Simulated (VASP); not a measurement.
# ZrPbO3 (P4/mmm) in VASP: a series of runs

ZrPbO3 is run at these levels: r2SCAN; tasks: single point.

Everything below comes from runs of VASP 6.6.1. Logs are shortened: lines on timing, memory, paths and dates and some standing lists are left out, and cuts for length are marked.

### Step 1. The cell of the first run

Symmetry: P4/mmm, No. 123, tetragonal system. The conventional cell has a = 4.217 Å, b = 4.217 Å, c = 4.048 Å, α = 90.00°, β = 90.00°, γ = 90.00°. Within 2.7 Å of Zr (site symmetry 4/mmm) lie 6 O at 2.02 to 2.11 Å. Within 3.8 Å of Pb (site symmetry 4/mmm) lie 12 O at 2.92 to 2.98 Å and 8 Zr at 3.60 Å. O (site symmetry mmm) has 2 Zr at 2.11 Å within 2.8 Å. Within 2.7 Å of O (site symmetry 4/mmm) lie 2 Zr at 2.02 Å.

### Step 2. Single point, r2SCAN

The input, POSCAR:

```
ZrPbO3
1.0
    4.2165376588      0.0000000000      0.0000000000
    0.0000000000      4.2165376588      0.0000000000
    0.0000000000      0.0000000000      4.0478761524
Zr Pb O
1 1 3
Direct
    0.0000000000      0.0000000000      0.0000000000
    0.5000000000      0.5000000000      0.5000000000
    0.5000000000      0.0000000000      0.0000000000
    0.0000000000      0.0000000000      0.5000000000
    0.0000000000      0.5000000000      0.0000000000
```

The input, INCAR.step1:

```
SYSTEM = ZrPbO3
ALGO = Normal ; EDIFF = 1E-4
ENCUT = 520 ; GGA = PE
ISMEAR = 0 ; LASPH = .True.
LCHARG = .False. ; LREAL = .False.
LWAVE = .True. ; NBANDS = 30
NELM = 60 ; PREC = Accurate
SIGMA = 0.05
```

The input, INCAR.step2:

```
SYSTEM = ZrPbO3
ALGO = Normal ; EDIFF = 1E-6
ENCUT = 520 ; ISIF = 2
ISMEAR = 0 ; ISTART = 1
LASPH = .True. ; LCHARG = .False.
LMIXTAU = .True. ; LREAL = .False.
LWAVE = .False. ; METAGGA = R2SCAN
NBANDS = 30 ; NELM = 60
PREC = Accurate ; SIGMA = 0.05
```

The input, KPOINTS:

```
k-points
0
Gamma
  6 6 6
  0 0 0
```

Potentials or basis: VASP PAW PBE potentials, release 64 (Zr_sv, Pb_d, O).

Command:

```
$ cat potpaw_PBE.64/Zr_sv/POTCAR potpaw_PBE.64/Pb_d/POTCAR potpaw_PBE.64/O/POTCAR > POTCAR
$ cp INCAR.step1 INCAR
$ mpirun -np 1 vasp_std > vasp.out
$ cp INCAR.step2 INCAR
$ mpirun -np 1 vasp_std > vasp.out
```

OUTCAR:

```text
SYSTEM = ZrPbO3
   EDIFF = 1E-6
   ENCUT = 520
   ISIF = 2
   ISMEAR = 0
   ISTART = 1
   LASPH = .True.
   LREAL = .False.
   METAGGA = R2SCAN
   NELM = 60
   PREC = Accurate

 ion  position               nearest neighbor table
   1  0.000  0.000  0.000-   4 2.02   4 2.02   5 2.11   3 2.11   5 2.11   3 2.11   2 3.60   2 3.60
                             2 3.60   2 3.60   2 3.60   2 3.60   2 3.60   2 3.60
   2  0.500  0.500  0.500-   3 2.92   5 2.92   3 2.92   5 2.92   3 2.92   3 2.92   5 2.92   5 2.92
                             4 2.98   4 2.98   4 2.98   4 2.98   1 3.60   1 3.60   1 3.60   1 3.60
   3  0.500  0.000  0.000-   1 2.11   1 2.11   2 2.92   2 2.92   2 2.92   2 2.92
   4  0.000  0.000  0.500-   1 2.02   1 2.02   2 2.98   2 2.98   2 2.98   2 2.98
   5  0.000  0.500  0.000-   1 2.11   1 2.11   2 2.92   2 2.92   2 2.92   2 2.92

  LATTYP: Found a simple tetragonal cell.
 ALAT       =     4.2165376588
 C/A-ratio  =     0.9600000000

  Lattice vectors:

 A1 = (   4.2165376588,   0.0000000000,   0.0000000000)
 A2 = (   0.0000000000,   4.2165376588,   0.0000000000)
 A3 = (   0.0000000000,   0.0000000000,   4.0478761524)

Analysis of symmetry for initial positions (statically):
=====================================================================
 Subroutine PRICEL returns:
 Original cell was already a primitive cell.

 Routine SETGRP: Setting up the symmetry group for a
 simple tetragonal supercell.

 Subroutine GETGRP returns: Found 16 space group operations
 (whereof 16 operations were pure point group operations)
 out of a pool of 16 trial point group operations.

The static configuration has the point symmetry D_4h.

Analysis of symmetry for dynamics (positions and initial velocities):
=====================================================================
 Subroutine PRICEL returns:
 Original cell was already a primitive cell.

 Routine SETGRP: Setting up the symmetry group for a
 simple tetragonal supercell.

 Subroutine GETGRP returns: Found 16 space group operations
 (whereof 16 operations were pure point group operations)
 out of a pool of 16 trial point group operations.

The dynamic configuration has the point symmetry D_4h.

 Subroutine INISYM returns: Found 16 space group operations
 (whereof 16 operations are pure point group operations),
 and found     1 'primitive' translations

----------------------------------------------------------------------------------------

                                     Primitive cell

  volume of cell :      71.9680

  direct lattice vectors                    reciprocal lattice vectors
     4.216537659  0.000000000  0.000000000     0.237161406  0.000000000  0.000000000
     0.000000000  4.216537659  0.000000000     0.000000000  0.237161406  0.000000000
     0.000000000  0.000000000  4.047876152     0.000000000  0.000000000  0.247043131

  length of vectors
     4.216537659  4.216537659  4.047876152     0.237161406  0.237161406  0.247043131

  position of ions in fractional coordinates (direct lattice)
     0.000000000  0.000000000  0.000000000
     0.500000000  0.500000000  0.500000000
     0.500000000  0.000000000  0.000000000
     0.000000000  0.000000000  0.500000000
     0.000000000  0.500000000  0.000000000

  ion indices of the primitive-cell ions
   primitive index   ion index
                 1           1
                 2           2
                 3           3
                 4           4
                 5           5

----------------------------------------------------------------------------------------

 KPOINTS: k-points

Automatic generation of k-mesh.
 Grid dimensions read from file:
 generate k-points for:    6    6    6

 Generating k-lattice:

  Cartesian coordinates                     Fractional coordinates (reciprocal lattice)
     0.039526901  0.000000000  0.000000000     0.166666667  0.000000000  0.000000000
     0.000000000  0.039526901  0.000000000     0.000000000  0.166666667  0.000000000
     0.000000000  0.000000000  0.041173855     0.000000000  0.000000000  0.166666667

  Length of vectors
     0.039526901  0.039526901  0.041173855

  Shift w.r.t. Gamma in fractional coordinates (k-lattice)
     0.000000000  0.000000000  0.000000000

 Subroutine IBZKPT returns following result:
 ===========================================

 Found     40 irreducible k-points:

 Following reciprocal coordinates:
            Coordinates               Weight
  0.000000  0.000000  0.000000      1.000000
  0.166667  0.000000  0.000000      4.000000
  0.333333  0.000000  0.000000      4.000000
  0.500000  0.000000  0.000000      2.000000
  0.166667  0.166667  0.000000      4.000000
  0.333333  0.166667  0.000000      8.000000
[... 16 lines left out ...]
  0.333333  0.000000  0.333333      8.000000
  0.500000  0.000000  0.333333      4.000000
 [... further k-points ...]
   k-points           NKPTS =     40   k-points in BZ     NKDIM =     40   number of bands    NBANDS=     30
   number of dos      NEDOS =    301   number of ions     NIONS =      5
   total plane-waves  NPLWV =  30720
   dimension x,y,z NGX =    32 NGY =   32 NGZ =   30
   dimension x,y,z NGXF=    64 NGYF=   64 NGZF=   60
   ions per type =               1   1   3
   NGX,Y,Z   is equivalent  to a cutoff of  12.62, 12.62, 12.32 a.u.
   NGXF,Y,Z  is equivalent  to a cutoff of  25.23, 25.23, 24.64 a.u.
 SYSTEM =  ZrPbO3
   PREC   = accura    normal or accurate (medium, high low for compatibility)
   ISTART =      1    job   : 0-new  1-cont  2-samecut
   ICHARG =      0    charge: 1-file 2-atom 10-const
   ISPIN  =      1    spin polarized calculation?
   LNONCOLLINEAR =      F non collinear calculations
   LSORBIT =      F    spin-orbit coupling
   LASPH  =      T    aspherical Exc in radial PAW
   ENCUT  =  520.0 eV  38.22 Ry    6.18 a.u.   7.84  7.84  7.53*2*pi/ulx,y,z
   NELM   =     60;   NELMIN=  2; NELMDL=  0     # of ELM steps
   EDIFF  = 0.1E-05   stopping-criterion for ELM
   LREAL  =      F    real-space projection
   EDIFFG = 0.1E-04   stopping-criterion for IOM
   NSW    =      0    number of steps for IOM
   IBRION =     -1    ionic relax: 0-MD 1-quasi-New 2-CG
   NFREE  =      0    steps in history (QN), initial steepest desc. (CG)
   ISIF   =      2    stress and relaxation
   ISYM   =      2    0-nonsym 1-usesym 2-fastsym
   POTIM  = 0.5000    time-step for ionic-motion
   TEBEG  =    0.0;   TEEND  =   0.0 temperature during run
   PSTRESS=    0.0 pullay stress
   NELECT =      44.0000    total number of electrons
   NUPDOWN=      -1.0000    fix difference up-down
   EMIN   =  10.00;   EMAX   =-10.00  energy-range for DOS
   EFERMI =   0.00;   METHOD = LEGACY
   ISMEAR =     0;   SIGMA  =   0.05  broadening in eV -4-tet -1-fermi 0-gaus
   EFERMI_NEDOS =   21; number of points for ismear=-14 and -15
   IALGO  =     38    algorithm
   IMIX   =      4    mixing-type and parameters
     AMIX     =   0.40;   BMIX     =  1.00
     AMIX_MAG =   1.60;   BMIX_MAG =  1.00
  volume/ion in A,a.u.               =      14.39        97.13
  Fermi-wavevector in a.u.,A,eV,Ry     =   1.389460  2.625698 26.267389  1.930599
  Thomas-Fermi vector in A             =   2.513488
   LORBIT       =      0    0 simple, 1 ext, 2 COOP (PROOUT), +10 PAW based schemes
   METAGGA = R2SCAN    functional components
   LHFCALC =     F    Hartree Fock is set to
   AEXX    =    0.0000 exact exchange contribution
   IVDW    =     0    specifies the selected vdW correction
   LEPSILON=     F    determine dielectric tensor
   LRPA    =     F    only Hartree local field effects (RPA)
 non-spin polarized calculation
 Gauss-broadening in eV      SIGMA  =   0.05
  energy-cutoff  :      520.00
  volume of cell :       71.97
 maximum number of plane-waves:      1964
 NGX is ok and might be reduce to    32
   NGX = 15   NGY = 15   NGZ = 15

 number of electron      43.9999990 magnetization

 Free energy of the ion-electron system (eV)
  ---------------------------------------------------
  ext. energy  EPLUGINS =         0.00000000
  ---------------------------------------------------
  free energy    TOTEN  =      -110.29987610 eV

  energy without entropy =     -110.29987610  energy(sigma->0) =     -110.29987610

 E-fermi :   5.4869     XC(G=0): -11.5797

 val. band max:        5.1977859929   @ k =   0.0000   0.0000   0.5000
 cond. band min:       7.8009820467   @ k =   0.0000   0.0000   0.5000
 fundamental gap:      2.6031960538
 Fermi energy:         5.4868671036

 k-point     1 :       0.0000    0.0000    0.0000
  band No.  band energies     occupation
      1     -43.3030      2.00000
      2     -20.8154      2.00000
      3     -20.7408      2.00000
      4     -20.7408      2.00000
      5     -12.6359      2.00000
      6     -12.2311      2.00000
[... 22 lines left out ...]
     29      12.9119      0.00000
     30      13.4743      0.00000

 k-point     2 :       0.1667    0.0000    0.0000
  band No.  band energies     occupation
      1     -43.3021      2.00000
      2     -20.8141      2.00000
      3     -20.8132      2.00000
      4     -20.7394      2.00000
      5     -12.5673      2.00000
      6     -12.1735      2.00000
[... 22 lines left out ...]
     29      13.2776      0.00000
     30      14.0432      0.00000

 k-point     3 :       0.3333    0.0000    0.0000
  band No.  band energies     occupation
      1     -43.3004      2.00000
      2     -20.9511      2.00000
      3     -20.8113      2.00000
      4     -20.7367      2.00000
      5     -12.4824      2.00000
      6     -12.1006      2.00000
[... 22 lines left out ...]
     29      13.3811      0.00000
     30      15.3911      0.00000

 k-point     4 :       0.5000    0.0000    0.0000
  band No.  band energies     occupation
      1     -43.2995      2.00000
      2     -21.0170      2.00000
      3     -20.8100      2.00000
      4     -20.7353      2.00000
      5     -12.4503      2.00000
      6     -12.0645      2.00000
[... 616 lines left out ...]
     29      13.5331      0.00000
     30      16.0053      0.00000

 k-point    23 :       0.3333    0.0000    0.3333
  band No.  band energies     occupation
      1     -43.2956      2.00000
      2     -21.1356      2.00000
      3     -20.9414      2.00000
      4     -20.7289      2.00000
      5     -12.2479      2.00000
      6     -11.4368      2.00000
[... 22 lines left out ...]
     29      13.9792      0.00000
     30      17.1415      0.00000

 k-point    24 :       0.5000    0.0000    0.3333
  band No.  band energies     occupation
      1     -43.2947      2.00000
      2     -21.1335      2.00000
      3     -21.0065      2.00000
      4     -20.7274      2.00000
      5     -12.2645      2.00000
      6     -11.2649      2.00000
[... 22 lines left out ...]
     29      14.0177      0.00000
     30      17.7654      0.00000

 [... further k-points ...]
[... 5 lines left out ...]
  --------------------------------------------------------------------------------------
  -------------------------------------------------------------------------------------
  Total       -1.2243124     -1.2243124      3.3996044      0.0000000      0.0000000      0.0000000
  in kB      -27.2560951    -27.2560951     75.6832511      0.0000000      0.0000000      0.0000000
  external PRESSURE =       7.0570203 kB  Pullay stress =       0.0000000 kB

 VOLUME and BASIS-vectors are now :
 -----------------------------------------------------------------------------
  energy-cutoff  :      520.00
  volume of cell :       71.97
      direct lattice vectors                 reciprocal lattice vectors
     4.216537659  0.000000000  0.000000000     0.237161406  0.000000000  0.000000000
     0.000000000  4.216537659  0.000000000     0.000000000  0.237161406  0.000000000
     0.000000000  0.000000000  4.047876152     0.000000000  0.000000000  0.247043131

 POSITION                                       TOTAL-FORCE (eV/Angst)
 -----------------------------------------------------------------------------------
      0.00000      0.00000      0.00000         0.000000      0.000000      0.000000
      2.10827      2.10827      2.02394         0.000000      0.000000      0.000000
      2.10827      0.00000      0.00000         0.000000      0.000000      0.000000
      0.00000      0.00000      2.02394         0.000000      0.000000      0.000000
      0.00000      2.10827      0.00000         0.000000      0.000000      0.000000
 -----------------------------------------------------------------------------------
    total drift:                                0.000000      0.000000     -0.000000

  FREE ENERGIE OF THE ION-ELECTRON SYSTEM (eV)
  ---------------------------------------------------
  free  energy   TOTEN  =      -110.2998761031 eV

  energy  without entropy=     -110.2998761031  energy(sigma->0) =     -110.29987610
```

Wall time 3.3 min (1 thread of AMD EPYC 7R13, shared host); peak memory 0.24 GiB.

Results:

```
Free energy            : -110.2999 eV
Pressure               : 0.7 GPa
Band gap on the k mesh : 2.60 eV, direct
```

Stress tensor (GPa, compression positive):
```
-2.73  0.00  0.00
 0.00 -2.73  0.00
 0.00  0.00  7.57
```

Caveat: the PAW data sets were made with another functional, which shifts forces and pressure a little; spin-orbit coupling is left out, which moves the levels of the heavy elements.

### Step 3. Single point, r2SCAN

POSCAR, as its differences from that of step 2:

```diff
@@ -2,5 +2,5 @@
 1.0
-    4.2165376588      0.0000000000      0.0000000000
-    0.0000000000      4.2165376588      0.0000000000
-    0.0000000000      0.0000000000      4.0478761524
+    4.0924491774      0.0000000000      0.0000000000
+    0.0000000000      4.0924491774      0.0000000000
+    0.0000000000      0.0000000000      4.2970716363
 Zr Pb O
```

The input, INCAR.step1:

```
PREC     = Accurate       # precision mode
ENCUT    = 520            # plane-wave cutoff, eV
ISMEAR   = 0              # smearing method
SIGMA    = 0.05           # smearing width, eV
LREAL    = F              # projectors in reciprocal space
LASPH    = T              # aspherical terms in the spheres
NELM     = 80             # most SCF steps
NBANDS   = 30             # bands
GGA      = PE             # functional
ALGO     = Normal         # electronic algorithm
EDIFF    = 1E-4           # SCF threshold, eV
LWAVE    = T              # write WAVECAR
LCHARG   = F              # write CHGCAR
```

The input, INCAR.step2:

```
PREC     = Accurate       # precision mode
ENCUT    = 520            # plane-wave cutoff, eV
EDIFF    = 1E-6           # SCF threshold, eV
ISMEAR   = 0              # smearing method
SIGMA    = 0.05           # smearing width, eV
LREAL    = F              # projectors in reciprocal space
LASPH    = T              # aspherical terms in the spheres
NELM     = 80             # most SCF steps
ALGO     = Normal         # electronic algorithm
ISIF     = 2              # what is computed and relaxed
LWAVE    = F              # write WAVECAR
LCHARG   = F              # write CHGCAR
METAGGA  = R2SCAN         # meta-GGA
LMIXTAU  = T            
NBANDS   = 30             # bands
ISTART   = 1
```

The input, KPOINTS:

```
Automatic mesh
0
Gamma
  6 6 6
```

Potentials or basis: VASP PAW PBE potentials, release 64 (Zr_sv, Pb_d, O).

Command:

```
$ cat potpaw_PBE.64/Zr_sv/POTCAR potpaw_PBE.64/Pb_d/POTCAR potpaw_PBE.64/O/POTCAR > POTCAR
$ cp INCAR.step1 INCAR
$ mpirun -np 1 vasp_std > vasp.out
$ cp INCAR.step2 INCAR
$ mpirun -np 1 vasp_std > vasp.out
```

Run time: 2.8 min. Hardware: 1 thread of AMD EPYC 7R13, shared host; peak memory 0.23 GiB.

It converged, with:

```yaml
Free_energy: -110.2818 eV
Pressure: 0.9 GPa
Band_gap_on_the_k_mesh: 2.67 eV, indirect (least direct gap 2.70 eV)
```

Stress tensor (GPa, compression positive):
```
 4.44  0.00  0.00
 0.00  4.44  0.00
 0.00  0.00 -6.19
```

Levels at points of the mesh, in eV from the valence-band top:
```csv
k point,band 19,band 20,band 21,band 22,band 23,band 24,band 25,band 26
"(0.00, 0.00, 0.00)",-1.08,-0.62,-0.47,-0.47,4.12,4.12,4.24,6.63
"(0.50, 0.00, 0.00)",-1.35,-0.66,-0.51,-0.03,2.67,4.18,5.37,5.62
"(0.50, 0.50, 0.00)",-2.31,-2.01,-1.08,0.00,4.48,4.98,4.98,6.52
"(0.00, 0.00, 0.50)",-1.36,-0.50,-0.50,-0.27,2.94,4.27,5.41,5.41
"(0.50, 0.00, 0.50)",-1.87,-1.55,-0.81,-0.10,4.59,4.82,4.90,5.96
"(0.50, 0.50, 0.50)",-3.52,-0.19,-0.19,-0.02,6.07,6.07,6.07,7.56
```

Caveat: the PAW data sets were made with another functional, which shifts forces and pressure a little; spin-orbit coupling is left out, which moves the levels of the heavy elements.
